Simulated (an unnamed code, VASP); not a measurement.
## Li2S: VASP beside the unnamed code

Wanted: the spread between two codes on one cell, functional and k mesh. The cell comes out of the VASP series on this material, whose earlier steps may have relaxed, scaled or displaced it; both programs get it as it stands.

Main program and level: unnamed code; plane waves, with VASP 6.6.1 beside it; relaxation of cell and atoms at PBE and relaxation of cell and atoms at r2SCAN with rVV10.

## (1) Set-up

It takes space group Fm-3m (No. 225, cubic). Conventional cell: a = 5.700 Å, b = 5.700 Å, c = 5.700 Å, α = 90.00°, β = 90.00°, γ = 90.00°. S has 8 Li at 2.47 Å nearest. Li has 4 S at 2.47 Å nearest. Farther neighbours and most contacts between anions are not listed.

Coordinates:

```cif
data_structure
_symmetry_space_group_name_H-M 'Fm-3m'
_symmetry_Int_Tables_number 225
_cell_length_a 5.6998
_cell_length_b 5.6998
_cell_length_c 5.6998
_cell_angle_alpha 90.000
_cell_angle_beta 90.000
_cell_angle_gamma 90.000
_cell_volume 185.17
loop_
_atom_site_label
_atom_site_type_symbol
_atom_site_symmetry_multiplicity
_atom_site_Wyckoff_symbol
_atom_site_fract_x
_atom_site_fract_y
_atom_site_fract_z
_atom_site_occupancy
S1 S 4 a 0.00000 0.00000 0.00000 1
Li1 Li 8 c 0.25000 0.25000 0.75000 1
```

## (2) the unnamed code: relaxation of cell and atoms, PBE

The unnamed code runs on its default PAW (the set named soft_2) files.

The relaxed volume is the usual yardstick between codes: its relative difference is about their pressure difference at one cell divided by the bulk modulus.

File input.yaml:

```yaml
crystal:
  lattice:
    - [0.0, 2.8498865843, 2.8498865843]
    - [2.8498865843, 0.0, 2.8498865843]
    - [2.8498865843, 2.8498865843, 0.0]
  atoms:
    - { symbol: S, position: [0.0, 0.0, 0.0] }
    - { symbol: Li, position: [0.75, 0.75, 0.75] }
    - { symbol: Li, position: [0.25, 0.25, 0.25] }
hamiltonian:
  xc: pbe
  pseudopotentials: { kind: paw }
kpoints:
  mp_grid: { grid: [6, 6, 6] }
scf:
  occupations: { method: gaussian, width: 0.03 }
relax:
  f_tol: 0.01
  max_steps: 60
  cell: { stress_tol: 0.05 }
output:
  forces: true
  stress: true
```

Command:

```bash
dft run input.yaml --threads 4 --pin off --max-ram 9216MiB --backend cpu --events-out ev --progress --plain --runs-dir out
```

Numbers of over 12 decimals in the logs are rounded to 6 here.

Output:

```text
Engine: dft, aarch64-unknown-linux-gnu
Pseudopotentials: kind: paw
Pseudopotential: S, paw, valence charge 6, recommended cutoff 420 eV (normal), S.paw
Pseudopotential: Li, paw, valence charge 3, recommended cutoff 420 eV (normal), Li.paw
Functional definition: PBE
  parameter kappa = 0.804
  parameter beta = 0.066725
  exchange = pbe_x(kappa = kappa, mu = beta*pi^2/3)
  correlation = pbe_c(beta = beta)
Crystal: 3 atoms, lattice volume = 46.293 Å³
Basis set: ecut = 420 eV, 893 PW (Γ), exchange–correlation on 54×54×54 points (8 copies of the dense FFT grid, shifted against one another)
Bands: 10, of which v1, the nominal top of the filled ones, is band 6 counted from 1 (5 counted from 0)
Symmetry: 48 space group operations
Space group: Fm-3m (ITA 225), of the structure as read, at distance tolerance 3.6e-5 Å
k-points: 16 of 216
Non-local potential: S, projectors of the file, l = 0: 2, l = 1: 2, l = 2: 2
Non-local potential: Li, projectors of the file, l = 0: 3, l = 1: 2, l = 2: 1
PAW form: soft (Blöchl's): semilocal exchange-correlation on the pseudo side does not see the compensation charge
PAW one-centre angular grid: S, 110 points (default); XC on 64 Gauss nodes
PAW one-centre angular grid: Li, 110 points (default); XC on 64 Gauss nodes
Initial density: superposition of atomic densities (neutral atoms: chi_scale 0, normalization atom), corrected by the library's trained network
Initial wavefunctions: pseudopotential atomic-orbital guess
Functional: x = pbe(κ = 0.804, μ = 0.219515), c = pbe(β = 0.066725)
SCF iter   1: F=—  HF=-1315.506419 eV  |F-HF|=—  |Δ(HF+E_count)|=         —  Δρ=3.63e-4  dr2=6.82e-5  ethr=1.77e-3  ⟨swp⟩=5.1  Hψ=1003  notcnv=0
preconditioner: auto → none  [insulator: Δε(μ)=3.393 eV  Ē_g=10.919 eV  σ=0.030 eV  W_gap=1.00  n_scr=8 (ndim 8)  ℏωp=15.4 eV  f_vac=0.002  D(μ)=0.00/eV (n_scr^D=0)  ε∞_Penn≈3.0]
SCF iter   2: F=—  HF=-1315.506004 eV  |F-HF|=—  |Δ(HF+E_count)|=   4.14e-4  Δρ=3.56e-4  dr2=9.42e-5  ethr=5.69e-7  ⟨swp⟩=2.2  Hψ=366  notcnv=0
SCF iter   3: F=—  HF=-1315.505991 eV  |F-HF|=—  |Δ(HF+E_count)|=   1.30e-5  Δρ=1.66e-4  dr2=1.80e-5  ethr=5.69e-7  ⟨swp⟩=2.4  Hψ=210  notcnv=0
SCF iter   4: F=—  HF=-1315.506007 eV  |F-HF|=—  |Δ(HF+E_count)|=   1.52e-5  Δρ=6.68e-5  dr2=3.36e-6  ethr=1.50e-7  ⟨swp⟩=2.0  Hψ=224  notcnv=0
SCF iter   5: F=—  HF=-1315.506006 eV  |F-HF|=—  |Δ(HF+E_count)|=   8.46e-7  Δρ=2.99e-5  dr2=6.70e-7  ethr=2.80e-8  ⟨swp⟩=2.0  Hψ=213  notcnv=0
SCF iter   6: F=-1315.506006 eV  HF=-1315.506006 eV  |F-HF|=6.05e-8  |Δ(HF+E_count)|=   1.93e-7  Δρ=1.04e-5  dr2=8.02e-8  ethr=8.33e-10  ⟨swp⟩=2.2  Hψ=550  notcnv=0
SCF 1 converged in 6 iterations: F = -1315.506006 eV  dr2 = 8.02e-8
  greatest PAW one-centre occupation: 1.000 electrons in one spin orbital (limit 2), on the Li atom at site 2 (counted from 0), in its partial waves of l = 0
relax step   1: F+E_penalty+E_count = -1315.50600561 eV  Δ(F+E_penalty+E_count) = +0.000e0 eV  max|allowed force component| = 1.388e-17 eV/Å  Δτ_max = 0.0000 Å  P = +0.130 GPa  Ω = 46.293 Å³  (6 SCF iters, dr2 threshold 1.00e-7 eV, accepted)
[...]
relax step   2: F+E_penalty+E_count = -1315.50605572 eV  Δ(F+E_penalty+E_count) = -5.011e-5 eV  max|allowed force component| = 3.624e-17 eV/Å  Δτ_max = 0.0000 Å  P = +0.047 GPa  Ω = 46.386 Å³  energy of the carried Pulay correction = -1.405e-6 eV  (4 SCF iters, dr2 threshold 4.19e-8 eV, accepted)
[...]
relax step   3: F+E_penalty+E_count = -1315.50605783 eV  Δ(F+E_penalty+E_count) = -2.113e-6 eV  max|allowed force component| = 2.814e-17 eV/Å  Δτ_max = 0.0000 Å  P = +0.047 GPa  Ω = 46.386 Å³  stress off target by 4.69e-2 GPa  SCF on the basis re-selected at this cell (its energy is not comparable with the rows above)  (5 SCF iters)
basis re-selected at this cell: Δ(F+E_penalty+E_count) = -2.113e-6 eV, ΔP = -0.000 GPa vs the last step (what re-selecting the basis moved, of the pressure what is left beyond the Pulay correction that the steps carried, after the strain that the cell walked since its last selection, with what the two solves' SCF thresholds leave and, on support functions, any second-order correction that the steps lacked; it is no m [...]
SCF converged after 5 iterations
Free energy (F): -1315.506058 eV
Harris-Foulkes:  -1315.506058 eV  (|F-HF|=1.36e-12)
Internal energy: -1315.506058 eV  (E = F + TS)
E sigma→0 (E₀):  -1315.506058 eV
Fermi energy:    4.015613 eV
--- Per-component energies (eV) ---
  E_band       = -178.086582
  E_kinetic    = 152.634494
  E_local      = -369.466139  (includes V_loc(G=0)·N_el)
  E_nonlocal   = -38.083978
  E_hartree    = 112.269038
  E_xc         = -120.188011
  E_vxc        = -117.208500  (∫ρ·V_xc dr)
  E_paw        = -642.494186  (= ΣΔE_a)
  E_vpaw       = -30.500591  (= ΣTr[D̂ρ^β])
  E_aug_tail   = 0.000050  (compensation charges beyond the density's cutoff)
  E_ewald      = -410.177327
  E_smearing   = -0.000000  (= −TS)
  E_closure    = 0.000000  (closes the sum)
  Σ components = -1315.506058   (vs F -1315.506058, Δ=0.00e0)
--- Forces (eV/Å), atoms counted from 1 ---
  atom   1  S      0.00000000    -0.00000000    -0.00000000
  atom   2  Li    -0.00000000     0.00000000    -0.00000000
  atom   3  Li     0.00000000    -0.00000000     0.00000000
  max |Σ_I F_I| component: 3.01e-17 eV/Å
--- Stress (GPa, compression-positive) ---
        0.046913      -0.000000      -0.000000
       -0.000000       0.046913      -0.000000
       -0.000000       0.000000       0.046913
  P = ⅓ Tr σ = 0.0469 GPa (0.469 kbar)
--- Relaxed structure (2 steps of the walk, 2 accepted, 1 SCFs on fresh bases) ---
  F+E_penalty+E_count = -1315.50605783 eV   max|allowed force component| = 2.814e-17 eV/Å   (the final SCF, on the basis selected at the relaxed cell)
  cell:  # Å, volume = 46.3862 Å³
    - [0, 2.851803, 2.851803]
    - [2.851803, 0, 2.851803]
    - [2.851803, 2.851803, 0]
  atoms:
    - { symbol: S, position: [0, 0, 0] }
    - { symbol: Li, position: [0.750000, 0.750000, 0.750000] }
    - { symbol: Li, position: [0.25, 0.25, 0.25] }
```

Run time: 0.73 s. Hardware: 4 threads of Arm Neoverse V1, shared host; peak memory 0.29 GiB.

## (3) VASP: relaxation of cell and atoms, PBE

The same cell, functional, mesh and smearing now go to VASP, with its own data sets and cutoff.

Lines of VASP's logs that name or quote its potential files are left out.

File INCAR:

```
SYSTEM = Li2S
PREC = Accurate
ENCUT = 650
EDIFF = 1E-06
NELM = 100
ISMEAR = 0
SIGMA = 0.03
LREAL = .FALSE.
ALGO = Normal
GGA = PE
NBANDS = 12
LORBIT = 11
LWAVE = .FALSE.
LCHARG = .FALSE.
KPAR = 4
IBRION = 2
NSW = 50
ISIF = 3
EDIFFG = -0.006
```

File POSCAR:

```
Li2S
1.0
    0.0000000000      2.8498865843      2.8498865843
    2.8498865843      0.0000000000      2.8498865843
    2.8498865843      2.8498865843      0.0000000000
S Li
1 2
Direct
    0.0000000000      0.0000000000      0.0000000000
    0.7500000000      0.7500000000      0.7500000000
    0.2500000000      0.2500000000      0.2500000000
```

File KPOINTS:

```
Automatic mesh
0
Gamma
6 6 6
0 0 0
```

The projector-augmented-wave data sets are S and Li_sv (PBE family, release 64).

Command:

```bash
mpirun -np 4 vasp_std
```

Output:

```text
[banner, memory and clock lines left out]
running    4 mpi-ranks, on    1 nodes
 distrk:  each k-point on    1 cores,    4 groups
 distr:  one band on    1 cores,    1 groups

 POSCAR found type information on POSCAR S Li
 POSCAR found :  2 types and       3 ions
 LDA part: xc-table for (Slater+PW92), standard interpolation
 POSCAR, INCAR and KPOINTS ok, starting setup
 FFT: planning ... GRIDC
 FFT: planning ... GRID_SOFT
 FFT: planning ... GRID
 WAVECAR not read
 entering main loop
       N       E                     dE             d eps       ncg     rms          rms(c)
DAV:   1     0.447778825004E+02    0.44778E+02   -0.59082E+03   384   0.112E+03
DAV:   2    -0.474393572382E+01   -0.49522E+02   -0.47548E+02   472   0.211E+02
DAV:   3    -0.121172404193E+02   -0.73733E+01   -0.73334E+01   712   0.526E+01
DAV:   4    -0.122927683315E+02   -0.17553E+00   -0.17546E+00   512   0.113E+01
DAV:   5    -0.122989496294E+02   -0.61813E-02   -0.61808E-02   596   0.154E+00    0.387E+00
DAV:   6    -0.119997367316E+02    0.29921E+00   -0.53539E-01   460   0.308E+00    0.290E+00
DAV:   7    -0.119840097923E+02    0.15727E-01   -0.14339E-01   508   0.182E+00    0.177E+00
DAV:   8    -0.119954919714E+02   -0.11482E-01   -0.33111E-02   532   0.106E+00    0.693E-01
DAV:   9    -0.119949993049E+02    0.49267E-03   -0.86466E-04   512   0.189E-01    0.444E-01
DAV:  10    -0.119952439465E+02   -0.24464E-03   -0.18303E-03   412   0.224E-01    0.292E-01
DAV:  11    -0.119951998033E+02    0.44143E-04   -0.14236E-04   544   0.815E-02    0.927E-02
DAV:  12    -0.119952000873E+02   -0.28400E-06   -0.50110E-06   492   0.170E-02
   1 F= -.11995200E+02 E0= -.11995200E+02  d E =-.119952E+02
 curvature:   0.00 expect dE= 0.000E+00 dE for cont linesearch  0.000E+00
 trial: gam= 0.00000 g(F)=  0.168E-46 g(S)=  0.447E-04 ort = 0.000E+00 (trialstep = 0.100E+01)
 search vector abs. value=  0.447E-04
 bond charge predicted
       N       E                     dE             d eps       ncg     rms          rms(c)
DAV:   1    -0.119952807467E+02   -0.80943E-04   -0.11552E-03   408   0.232E-01    0.702E-02
DAV:   2    -0.119952138041E+02    0.66943E-04   -0.20472E-04   540   0.917E-02    0.307E-02
DAV:   3    -0.119952033372E+02    0.10467E-04   -0.31784E-05   444   0.308E-02    0.165E-02
DAV:   4    -0.119952033133E+02    0.23838E-07   -0.15748E-06   404   0.860E-03
   2 F= -.11995203E+02 E0= -.11995203E+02  d E =-.322603E-05
 trial-energy change:   -0.000003  1 .order   -0.000021   -0.000045    0.000002
 step:   0.9611(harm=  0.9611)  dis= 0.00000  next Energy=   -11.995222 (dE=-0.215E-04)
 reached required accuracy - stopping structural energy minimisation
```

OUTCAR, selected parts (step 3):

```text
ion  position               nearest neighbor table
   1  0.000  0.000  0.000-   2 2.47   2 2.47   2 2.47   2 2.47   3 2.47   3 2.47   3 2.47   3 2.47

  LATTYP: Found a face centered cubic cell.
 ALAT       =     5.6997731686

 Subroutine GETGRP returns: Found 48 space group operations
 (whereof 48 operations were pure point group operations)

The static configuration has the point symmetry O_h .

 Found     16 irreducible k-points:

   k-points           NKPTS =     16   k-points in BZ     NKDIM =     16   number of bands    NBANDS=     12

   dimension x,y,z NGX =    36 NGY =   36 NGZ =   36
   dimension x,y,z NGXF=    72 NGYF=   72 NGZF=   72

   ENCUT  =  650.0 eV  47.77 Ry    6.91 a.u.   8.38  8.38  8.38*2*pi/ulx,y,z

   NELECT =      12.0000    total number of electrons

 k-points in reciprocal lattice and weights: Automatic mesh
   0.00000000  0.00000000  0.00000000       0.005
   0.16666667  0.00000000  0.00000000       0.037
   0.33333333  0.00000000  0.00000000       0.037
   0.50000000  0.00000000  0.00000000       0.019
   0.16666667  0.16666667  0.00000000       0.028
   0.33333333  0.16666667  0.00000000       0.111
   0.50000000  0.16666667  0.00000000       0.111
  -0.33333333  0.16666667  0.00000000       0.111
  -0.16666667  0.16666667  0.00000000       0.056
[...]
-0.33333333  0.33333333  0.16666667       0.111
  -0.33333333  0.50000000  0.16666667       0.056

 average (electrostatic) potential at core
       1 -87.8173       2 -61.7708       3 -61.7708

 E-fermi :   1.7308

 k-point     1 :       0.0000    0.0000    0.0000
  band No.  band energies     occupation
    ...
      2     -42.6633      2.00000
      3      -9.5574      2.00000
      4       1.4674      2.00000
      5       1.4674      2.00000
      6       1.4674      2.00000
      7       5.7428      0.00000
      8       7.6969      0.00000
      9       7.6969      0.00000
     10       7.6969      0.00000
     11      12.6479      0.00000
    ...

 k-point     2 :       0.1667    0.0000    0.0000
  band No.  band energies     occupation
    ...
      2     -42.6658      2.00000
      3      -9.4593      2.00000
      4       0.5158      2.00000
      5       1.3209      2.00000
      6       1.3209      2.00000
      7       6.4054      0.00000
      8       8.0704      0.00000
      9       8.0704      0.00000
     10       8.3005      0.00000
     11      11.4174      0.00000
    ...

 k-point     3 :       0.3333    0.0000    0.0000
  band No.  band energies     occupation
    ...
      2     -42.6732      2.00000
      3      -9.2439      2.00000
      4      -0.8446      2.00000
      5       1.0697      2.00000
      6       1.0697      2.00000
      7       7.2158      0.00000
      8       8.2214      0.00000
      9       8.2214      0.00000
     10       9.4193      0.00000
     11      11.8951      0.00000
    ...

  Total        0.0012307      0.0012307      0.0012307      0.0000000      0.0000000     -0.0000000
  in kB        0.0426551      0.0426551      0.0426551      0.0000000      0.0000000     -0.0000000
  external PRESSURE =       0.0426551 kB  Pullay stress =       0.0000000 kB

  energy-cutoff  :      650.00
  volume of cell :       46.22
      direct lattice vectors                 reciprocal lattice vectors
    -0.000000000  2.848491693  2.848491693    -0.175531493  0.175531493  0.175531493
     2.848491693 -0.000000000  2.848491693     0.175531493 -0.175531493  0.175531493
     2.848491693  2.848491693  0.000000000     0.175531493  0.175531493 -0.175531493

 POSITION                                       TOTAL-FORCE (eV/Angst)
 -----------------------------------------------------------------------------------
      2.84849     -0.00000      2.84849         0.000000     -0.000000      0.000000
      4.27274      4.27274      4.27274        -0.000000      0.000000     -0.000000
      1.42425      1.42425      1.42425         0.000000     -0.000000      0.000000
 -----------------------------------------------------------------------------------
    total drift:                                0.000000      0.000000      0.000000

  FREE ENERGIE OF THE ION-ELECTRON SYSTEM (eV)
  ---------------------------------------------------
  free  energy   TOTEN  =       -11.9952033133 eV

  energy  without entropy=      -11.9952033133  energy(sigma->0) =      -11.99520331

 reached required accuracy - stopping structural energy minimisation

 total charge
# of ion       s       p       d       tot
------------------------------------------
    1        1.302   2.492   0.000   3.794
    2        2.021   0.057   0.000   2.079
    3        2.021   0.057   0.000   2.079
--------------------------------------------------
tot          5.345   2.606   0.000   7.951

[... 3 further parts left out ...]
```

CONTCAR:

```
Li2S
   1.00000000000000
    -0.0000000000000000    2.8484916932611575    2.8484916932611575
     2.8484916932611575   -0.0000000000000000    2.8484916932611575
     2.8484916932611575    2.8484916932611575    0.0000000000000000
  S               Li
     1     2
Direct
     0.0000000000000000    1.0000000000000000    0.0000000000000000
     0.7500000000000000    0.7500000000000000    0.7500000000000000
     0.2500000000000000    0.2500000000000000    0.2500000000000000
```

## (4) Comparison

Known differences besides the PAW data sets themselves: both relaxations stop at a tolerance, which leaves soft axes loose, and VASP keeps its plane-wave basis; the cutoff is 420 eV in the unnamed code and 650 eV in VASP; VASP leaves aspherical gradient terms in its spheres out (LASPH is not set), the unnamed code keeps them; the unnamed code adds a Pulay correction to the stress that steers its cell, VASP none. Total energies have different zeros and are not compared.

Both answers:

| quantity | unnamed code | VASP | difference |
| --- | --- | --- | --- |
| volume (Å³) | 46.39 | 46.22 | +0.35 % |
| edge a after relaxation, in the typed setting (Å) | 4.033 | 4.028 | +0.12 % |

The walks stopped with 0.05 GPa left in the unnamed code and 0.00 GPa in VASP; each walk ends within a tolerance, so the volume difference is uncertain by about these residues over the bulk modulus, most in soft cells.

(Continued in part 2 of 2.)

[Lines on the potential files, build, host, timing and source positions are cut from VASP's logs without a mark.]

[Logs are printed without paths, hosts, clocks, repeated set-up lines and the standing remarks that a program may print on its own settings, such as how far it seeks lower states.]

[Hosts, paths, dates, database ids (printed as entryN), source tags and the programs' standing remarks are cut or masked in the printed files.]
